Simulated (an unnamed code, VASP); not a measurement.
# NaHO in two plane-wave programs, part 2 of 2

Wanted: the spread between two codes on one cell, functional and k mesh. The cell is taken from a series of runs on this material, whose earlier steps may have relaxed, scaled, displaced or heated it; both programs get it as it stands.

VASP 6.6.1 and the unnamed code.

So far: The structure; the unnamed code: relaxation of cell and atoms, PBE with D3(BJ); VASP: relaxation of cell and atoms, PBE with D3(BJ).

## 3. VASP: relaxation of cell and atoms, PBE with D3(BJ) (continued)

Level of this step: PBE with D3(BJ); plane waves and PAW (Na_pv, O, H) (VASP).

Numbers of over 12 decimals in the logs are rounded to 6 here.

OUTCAR, selected parts (step 3):

```text
ion  position               nearest neighbor table
   1  0.661  0.339  0.250-   4 2.28
   2  0.339  0.661  0.750-   3 2.28
   3  0.130  0.870  0.750-   6 0.97   2 2.28
   4  0.870  0.130  0.250-   5 0.97   1 2.28
   5  0.958  0.042  0.250-   4 0.97
   6  0.042  0.958  0.750-   3 0.97

  LATTYP: Found a base centered orthorhombic cell.
 ALAT       =     3.3685880000
 B/A-ratio  =     3.2365240273
 C/A-ratio  =     0.9954155866

 Subroutine GETGRP returns: Found  8 space group operations
 (whereof  4 operations were pure point group operations)

The static configuration has the point symmetry C_2h.
 The point group associated with its full space group is D_2h.

 Found     27 irreducible k-points:

   k-points           NKPTS =     27   k-points in BZ     NKDIM =     27   number of bands    NBANDS=     20

   dimension x,y,z NGX =    48 NGY =   48 NGZ =   28
   dimension x,y,z NGXF=    96 NGYF=   96 NGZF=   56

   ENCUT  =  600.0 eV  44.10 Ry    6.64 a.u.  11.40 11.40  6.70*2*pi/ulx,y,z

   NELECT =      28.0000    total number of electrons

 k-points in reciprocal lattice and weights: Automatic mesh
   0.00000000  0.00000000  0.00000000       0.008
   0.20000000  0.00000000  0.00000000       0.032
   0.40000000  0.00000000  0.00000000       0.032
   0.20000000  0.20000000  0.00000000       0.016
   0.40000000  0.20000000  0.00000000       0.032
  -0.40000000  0.20000000  0.00000000       0.032
  -0.20000000  0.20000000  0.00000000       0.016
   0.40000000  0.40000000  0.00000000       0.016
  -0.40000000  0.40000000  0.00000000       0.016
[...]
0.40000000  0.40000000  0.40000000       0.032
  -0.40000000  0.40000000  0.40000000       0.032

 Edisp (eV)   -0.82670

 average (electrostatic) potential at core
       1 -47.1328       2 -47.1328       3 -73.3736       4 -73.3736       5 -38.3578
       6 -38.3578

 E-fermi :   1.2744

 k-point     1 :       0.0000    0.0000    0.0000
  band No.  band energies     occupation
    ...
     10      -3.9611      2.00000
     11      -0.8390      2.00000
     12      -0.6222      2.00000
     13      -0.5231      2.00000
     14      -0.3069      2.00000
     15       2.8557      0.00000
     16       8.3686      0.00000
     17       8.7257      0.00000
     18      10.8295      0.00000
     19      11.1086      0.00000
    ...

 k-point     2 :       0.2000    0.0000    0.0000
  band No.  band energies     occupation
    ...
     10      -4.0228      2.00000
     11      -1.3198      2.00000
     12      -0.9397      2.00000
     13      -0.8097      2.00000
     14      -0.3361      2.00000
     15       3.8270      0.00000
     16       8.1550      0.00000
     17       9.0133      0.00000
     18      10.1036      0.00000
     19      11.0948      0.00000
    ...

 k-point     3 :       0.4000    0.0000    0.0000
  band No.  band energies     occupation
    ...
     10      -4.1662      2.00000
     11      -2.1084      2.00000
     12      -1.5358      2.00000
     13      -0.7554      2.00000
     14      -0.3897      2.00000
     15       5.5155      0.00000
     16       7.1244      0.00000
     17       9.1144      0.00000
     18      10.1412      0.00000
     19      10.2350      0.00000
    ...

 Edisp (eV)   -0.82706

  Total      -0.00570     0.00026    -0.00476     0.00000     0.00000     0.00000
  in kB      -0.14852     0.00683    -0.12406     0.00000     0.00000     0.00000
  external pressure =       -0.09 kB  Pullay stress =        0.00 kB

  energy-cutoff  :      600.00
  volume of cell :       61.50
      direct lattice vectors                 reciprocal lattice vectors
     1.696547378 -5.374009412 -0.000000000     0.294716202 -0.093040403 -0.000000000
     1.696547378  5.374009412  0.000000000     0.294716202  0.093040403  0.000000000
     0.000000000 -0.000000000  3.372718626     0.000000000 -0.000000000  0.296496717

 POSITION                                       TOTAL-FORCE (eV/Angst)
 -----------------------------------------------------------------------------------
      1.69655     -1.69797      0.84318         0.000000     -0.004027      0.000000
      1.69655      1.69797      2.52954         0.000000      0.004027      0.000000
      1.69655      3.99839      2.52954         0.000000      0.002166      0.000000
      1.69655     -3.99839      0.84318         0.000000     -0.002166      0.000000
      1.69655     -4.97128      0.84318         0.000000      0.001726      0.000000
      1.69655      4.97128      2.52954         0.000000     -0.001726     -0.000000
 -----------------------------------------------------------------------------------
    total drift:                                0.000000     -0.000155      0.001542

  FREE ENERGIE OF THE ION-ELECTRON SYSTEM (eV)
  ---------------------------------------------------
  free  energy   TOTEN  =       -28.0524812389 eV

  energy  without entropy=      -28.0524812389  energy(sigma->0) =      -28.05248124

 reached required accuracy - stopping structural energy minimisation

 total charge
# of ion       s       p       d       tot
------------------------------------------
    1        0.058   5.995   0.000   6.053
    2        0.058   5.995   0.000   6.053
    3        1.550   3.545   0.000   5.096
    4        1.550   3.545   0.000   5.096
    5        0.632   0.129   0.000   0.761
    6        0.632   0.129   0.000   0.761
--------------------------------------------------
tot          4.481  19.338   0.000  23.820

[... 3 further parts left out ...]
```

CONTCAR:

```
NaHO
   1.00000000000000
     1.6965473777192202   -5.3740094119485660   -0.0000000000000000
     1.6965473777192202    5.3740094119485660    0.0000000000000000
     0.0000000000000000   -0.0000000000000000    3.3727186264560660
  Na              O               H
     2     2     2
Direct
     0.6579793899882130    0.3420206100117869    0.2499999253999974
     0.3420206100117869    0.6579793899882130    0.7499997763000010
     0.1279879581517946    0.8720120418482056    0.7499997763000010
     0.8720120418482056    0.1279879581517946    0.2499999253999974
     0.9625302420433296    0.0374697579566704    0.2499999253999974
     0.0374697579566704    0.9625302420433296    0.7499997763000010
```

The run keeps the 8 symmetry operations of its start, so it cannot find a distortion of lower symmetry.

## 4. Comparison

Known differences besides the potentials themselves: the data sets hold 32 valence electrons in the unnamed code (on its PAW soft_1 files) and 28 in VASP; the cutoff is 420 eV in the unnamed code and 600 eV in VASP; the unnamed code adds a Pulay correction to the stress that steers its cell, VASP none. Total energies have different zeros and are not compared.

The two programs side by side:

| quantity | unnamed code | VASP | difference |
| --- | --- | --- | --- |
| volume (Å³) | 61.98 | 61.50 | +0.78 % |
| edge a after relaxation, in the typed setting (Å) | 5.677 | 5.635 | +0.73 % |
| edge c after relaxation, in the typed setting (Å) | 3.373 | 3.373 | +0.01 % |

## 5. Outcome

| Quantity | Value |
| --- | --- |
| difference in volume (relaxation of cell and atoms, PBE with D3(BJ)) | 0.78 % |

In words: The difference in volume is 0.78 % (relaxation of cell and atoms, PBE with D3(BJ)), within the 1.2 % picked in this series as the mark of a large difference, as far as the stopping tolerances let one tell. The data sets hold unlike numbers of valence electrons (32 in the unnamed code and 28 in VASP), so part of the differences may come from the potentials. Such differences can come from data sets, numerical settings and the points named under the comparisons, not from the functional's error against experiment.

What the underlying runs cost (cell relaxation, NaHO, 6 atoms, k-mesh 5×5×5), on shared hosts:

| program | level | cutoff | hardware | wall time |
| --- | --- | --- | --- | --- |
| VASP | PBE+D3(BJ) | 600 eV | 2 MPI ranks of Intel Xeon Platinum 8488C (Sapphire Rapids) | not given |
| unnamed code | PBE-D3(BJ) | 420 eV | 4 threads of Arm Neoverse V1 | 3.3 s |

[Lines on the potential files, build, host, timing and source positions are cut from VASP's logs without a mark.]

[Logs are printed without paths, hosts, clocks, repeated set-up lines and the standing remarks that a program may print on its own settings, such as how far it seeks lower states.]

[Hosts, paths, dates, database ids (printed as entryN), source tags and the programs' standing remarks are cut or masked in the printed files.]

[VASP runs that did not converge can be left out without a line of their own.]
